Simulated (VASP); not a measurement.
# Si (P6_3/mmc) in VASP: a series of runs, part 2 of 2

VASP 6.6.1. Earlier steps stand in the parts before.

**4. Relaxation of cell and atoms, PBE, target pressure 8 GPa, at which the enthalpy is minimised**

Contents of INCAR:

```
ALGO     = Normal         # electronic algorithm
EDIFF    = 1E-6           # SCF threshold, eV
EDIFFG   = -0.02          # ionic threshold
ENCUT    = 600            # plane-wave cutoff, eV
GGA      = PE             # functional
IBRION   = 2              # ionic algorithm
ISIF     = 3              # what is computed and relaxed
ISMEAR   = -1             # smearing method
LASPH    = T              # aspherical terms in the spheres
LCHARG   = F              # write CHGCAR
LREAL    = F              # projectors in reciprocal space
LWAVE    = F              # write WAVECAR
NELM     = 60             # most SCF steps
NSW      = 80             # ionic steps
PREC     = Accurate       # precision mode
PSTRESS  = 80.0         
SIGMA    = 0.1            # smearing width, eV
```

Contents of KPOINTS:

```
k-points
0
Gamma
  6 6 4
```

Contents of POSCAR:

```
Si
1.0
    3.8313174600      0.0000000000      0.0000000000
   -1.9156587300      3.3180182500      0.0000000000
    0.0000000000      0.0000000000      6.3326220000
Si
4
Direct
    0.3333333333      0.6666666667      0.0630095000
    0.6666666667      0.3333333333      0.5630095000
    0.3333333333      0.6666666667      0.4369905000
    0.6666666667      0.3333333333      0.9369905000
```

Potentials or basis: VASP PAW PBE potentials, release 64 (Si).

Command:

```bash
$ cat potpaw_PBE.64/Si/POTCAR > POTCAR
$ mpirun -np 1 vasp_std > vasp.out
```

OUTCAR:

```text
EDIFF = 1E-6
   EDIFFG = -0.02
   ENCUT = 600
   GGA = PE
   IBRION = 2
   ISIF = 3
   ISMEAR = -1
   LASPH = T
   LREAL = F
   NELM = 60
   NSW = 80
   PREC = Accurate
   PSTRESS = 80.0

 ion  position               nearest neighbor table
   1  0.333  0.667  0.063-   4 2.35   4 2.35   4 2.35   3 2.37
   2  0.667  0.333  0.563-   3 2.35   3 2.35   3 2.35   4 2.37
   3  0.333  0.667  0.437-   2 2.35   2 2.35   2 2.35   1 2.37
   4  0.667  0.333  0.937-   1 2.35   1 2.35   1 2.35   2 2.37

  LATTYP: Found a hexagonal cell.
 ALAT       =     3.8313174600
 C/A-ratio  =     1.6528575526

  Lattice vectors:

 A1 = (   3.8313174600,   0.0000000000,   0.0000000000)
 A2 = (  -1.9156587300,   3.3180182500,   0.0000000000)
 A3 = (   0.0000000000,   0.0000000000,   6.3326220000)

Analysis of symmetry for initial positions (statically):
=====================================================================
 Subroutine PRICEL returns:
 Original cell was already a primitive cell.

 Routine SETGRP: Setting up the symmetry group for a
 hexagonal supercell.

 Subroutine GETGRP returns: Found 24 space group operations
 (whereof 12 operations were pure point group operations)
 out of a pool of 24 trial point group operations.

The static configuration has the point symmetry D_3d.
 The point group associated with its full space group is D_6h.

Analysis of symmetry for dynamics (positions and initial velocities):
=====================================================================
 Subroutine PRICEL returns:
 Original cell was already a primitive cell.

 Routine SETGRP: Setting up the symmetry group for a
 hexagonal supercell.

 Subroutine GETGRP returns: Found 24 space group operations
 (whereof 12 operations were pure point group operations)
 out of a pool of 24 trial point group operations.

The dynamic configuration has the point symmetry D_3d.
 The point group associated with its full space group is D_6h.

[... 105 lines left out ...]
   ISYM   =      2    0-nonsym 1-usesym 2-fastsym
   POTIM  = 0.5000    time-step for ionic-motion
   TEBEG  =    0.0;   TEEND  =   0.0 temperature during run
   PSTRESS=   80.0 pullay stress
   NELECT =      16.0000    total number of electrons
   NUPDOWN=      -1.0000    fix difference up-down
   EMIN   =  10.00;   EMAX   =-10.00  energy-range for DOS
   EFERMI =   0.00;   METHOD = LEGACY
   ISMEAR =    -1;   SIGMA  =   0.10  broadening in eV -4-tet -1-fermi 0-gaus
   EFERMI_NEDOS =   21; number of points for ismear=-14 and -15
   IALGO  =     38    algorithm
   IMIX   =      4    mixing-type and parameters
     AMIX     =   0.40;   BMIX     =  1.00
     AMIX_MAG =   1.60;   BMIX_MAG =  1.00
  volume/ion in A,a.u.               =      20.13       135.81
  Fermi-wavevector in a.u.,A,eV,Ry     =   0.955384  1.805414 12.418837  0.912759
  Thomas-Fermi vector in A             =   2.084217
   LORBIT       =      0    0 simple, 1 ext, 2 COOP (PROOUT), +10 PAW based schemes
   GGA     = PE    functional components
   LHFCALC =     F    Hartree Fock is set to
   AEXX    =    0.0000 exact exchange contribution
   IVDW    =     0    specifies the selected vdW correction
   LEPSILON=     F    determine dielectric tensor
   LRPA    =     F    only Hartree local field effects (RPA)
 conjugate gradient relaxation of ions
 non-spin polarized calculation
  energy-cutoff  :      600.00
  volume of cell :       80.50
 maximum number of plane-waves:      2738
 NGX is ok and might be reduce to    32
   NGX = 15   NGY = 15   NGZ = 25

--------------------------------------- Ionic step        1  -------------------------------------------

 number of electron      16.0000000 magnetization

 Free energy of the ion-electron system (eV)
  ---------------------------------------------------
  ext. energy  EPLUGINS =         0.00000000
  ---------------------------------------------------
  free energy    TOTEN  =       -21.62580338 eV

  energy without entropy =      -21.62181378  energy(sigma->0) =      -21.62380858

------------------------ aborting loop because EDIFF is reached ----------------------------------------

  FORCE on cell =-STRESS in cart. coord.  units (eV):
  Direction    XX          YY          ZZ          XY          YZ          ZX
  --------------------------------------------------------------------------------------
  -------------------------------------------------------------------------------------
  Total        0.7481845      0.7481845      0.6171491      0.0000000     -0.0000000      0.0000000
  in kB       14.8904842     14.8904842     12.2825965      0.0000000     -0.0000000      0.0000000
  external PRESSURE =     -65.9788117 kB  Pullay stress =      80.0000000 kB
[... 67 lines left out ...]
--------------------------------------- Ionic step        3  -------------------------------------------

 number of electron      16.0000000 magnetization

 Free energy of the ion-electron system (eV)
  ---------------------------------------------------
  ext. energy  EPLUGINS =         0.00000000
  ---------------------------------------------------
  free energy    TOTEN  =       -21.49286447 eV

  energy without entropy =      -21.48733253  energy(sigma->0) =      -21.49009850

 E-fermi :   6.7807     XC(G=0):  -9.6223

 val. band max:        6.6886973009   @ k =   0.0000   0.0000   0.0000
 cond. band min:       6.9620131127   @ k =   0.5000   0.0000   0.0000
 fundamental gap:      0.2733158118
 Fermi energy:         6.7806801011

 k-point     1 :       0.0000    0.0000    0.0000
  band No.  band energies     occupation
      1      -5.9611      2.00000
      2      -3.5169      2.00000
      3      -0.8544      2.00000
      4       5.0713      2.00000
      5       5.0713      2.00000
      6       6.3043      1.98309
      7       6.6887      1.43001
      8       6.6887      1.43001
      9       7.8685      0.00004
     10       8.6436      0.00000
     11       8.6436      0.00000
     12       9.1083      0.00000
[... 333 lines left out ...]
  energy  without entropy=      -21.4873325292  energy(sigma->0) =      -21.49009850

  enthalpy is  TOTEN    =       -17.7099296534 eV   P V=        3.7829348168

 reached required accuracy - stopping structural energy minimisation
```

Run time: 36 s. Hardware: 1 thread of Intel Xeon 6975P-C, shared host; peak memory 0.22 GiB.

Results:

* Free energy: -21.4929 eV
* Relaxed volume: 18.94 Å³/atom
* Relaxed cell: a = 3.756 Å, b = 3.756 Å, c = 6.202 Å, α = 90.00°, β = 90.00°, γ = 120.00°
* Space group after relaxing (to 0.05 Å): P6_3/mmc (No. 194)
* Energy change on relaxing (the enthalpy is what falls): +33.2 meV/atom
* Ionic steps: 3
* Pressure after relaxing: 7.9 GPa
* Largest force after relaxing: 0.012 eV/Å
* Band gap on the k mesh: 0.27 eV, indirect (least direct gap 1.18 eV)

Forces in eV/Å, atoms in the order of the input:
```
Si   0.000  0.000  0.012
Si   0.000  0.000  0.012
Si   0.000  0.000 -0.012
Si   0.000  0.000 -0.012
```

Stress tensor (GPa, compression positive):
```
7.96 0.00 0.00
0.00 7.96 0.00
0.00 0.00 7.87
```

The path:
```csv
step,energy change (eV),largest force (eV/Å),pressure (GPa),volume (Å³)
1,0.0000,0.0102,1.40,80.50
2,0.4703,0.0388,16.32,71.23
3,0.1329,0.0123,7.93,75.76
```

Final structure:
```xyz
4
Lattice="3.7556 0.0000 0.0000 -1.8778 3.2524 0.0000 0.0000 0.0000 6.2024" Properties=species:S:1:pos:R:3 pbc="T T T"
Si    0.0000    2.1683    0.3906
Si    1.8778    1.0841    3.4918
Si    0.0000    2.1683    2.7106
Si    1.8778    1.0841    5.8119
```

Caveat: the cell is relaxed towards a set pressure, so the enthalpy falls and the energy may rise.

**5. The runs side by side**

| cell | gap on the mesh (eV) | pressure (GPa) |
| --- | --- | --- |
| relaxed to 4 GPa | 0.36 | 4.0 |
| relaxed to 6 GPa | 0.31 | 6.0 |
| relaxed to 8 GPa | 0.27 | 7.9 |

Alike in all rows: task relaxation of cell and atoms; level PBE; potentials or basis VASP PAW PBE potentials, release 64 (Si); no spin polarisation; k mesh 6 × 6 × 4; cutoff (eV) 600; smearing fermi-dirac 0.1 eV.

Caveats: the cell is relaxed towards a set pressure, so the enthalpy falls and the energy may rise.

Absolute energies hang on the potentials; compare differences alone.
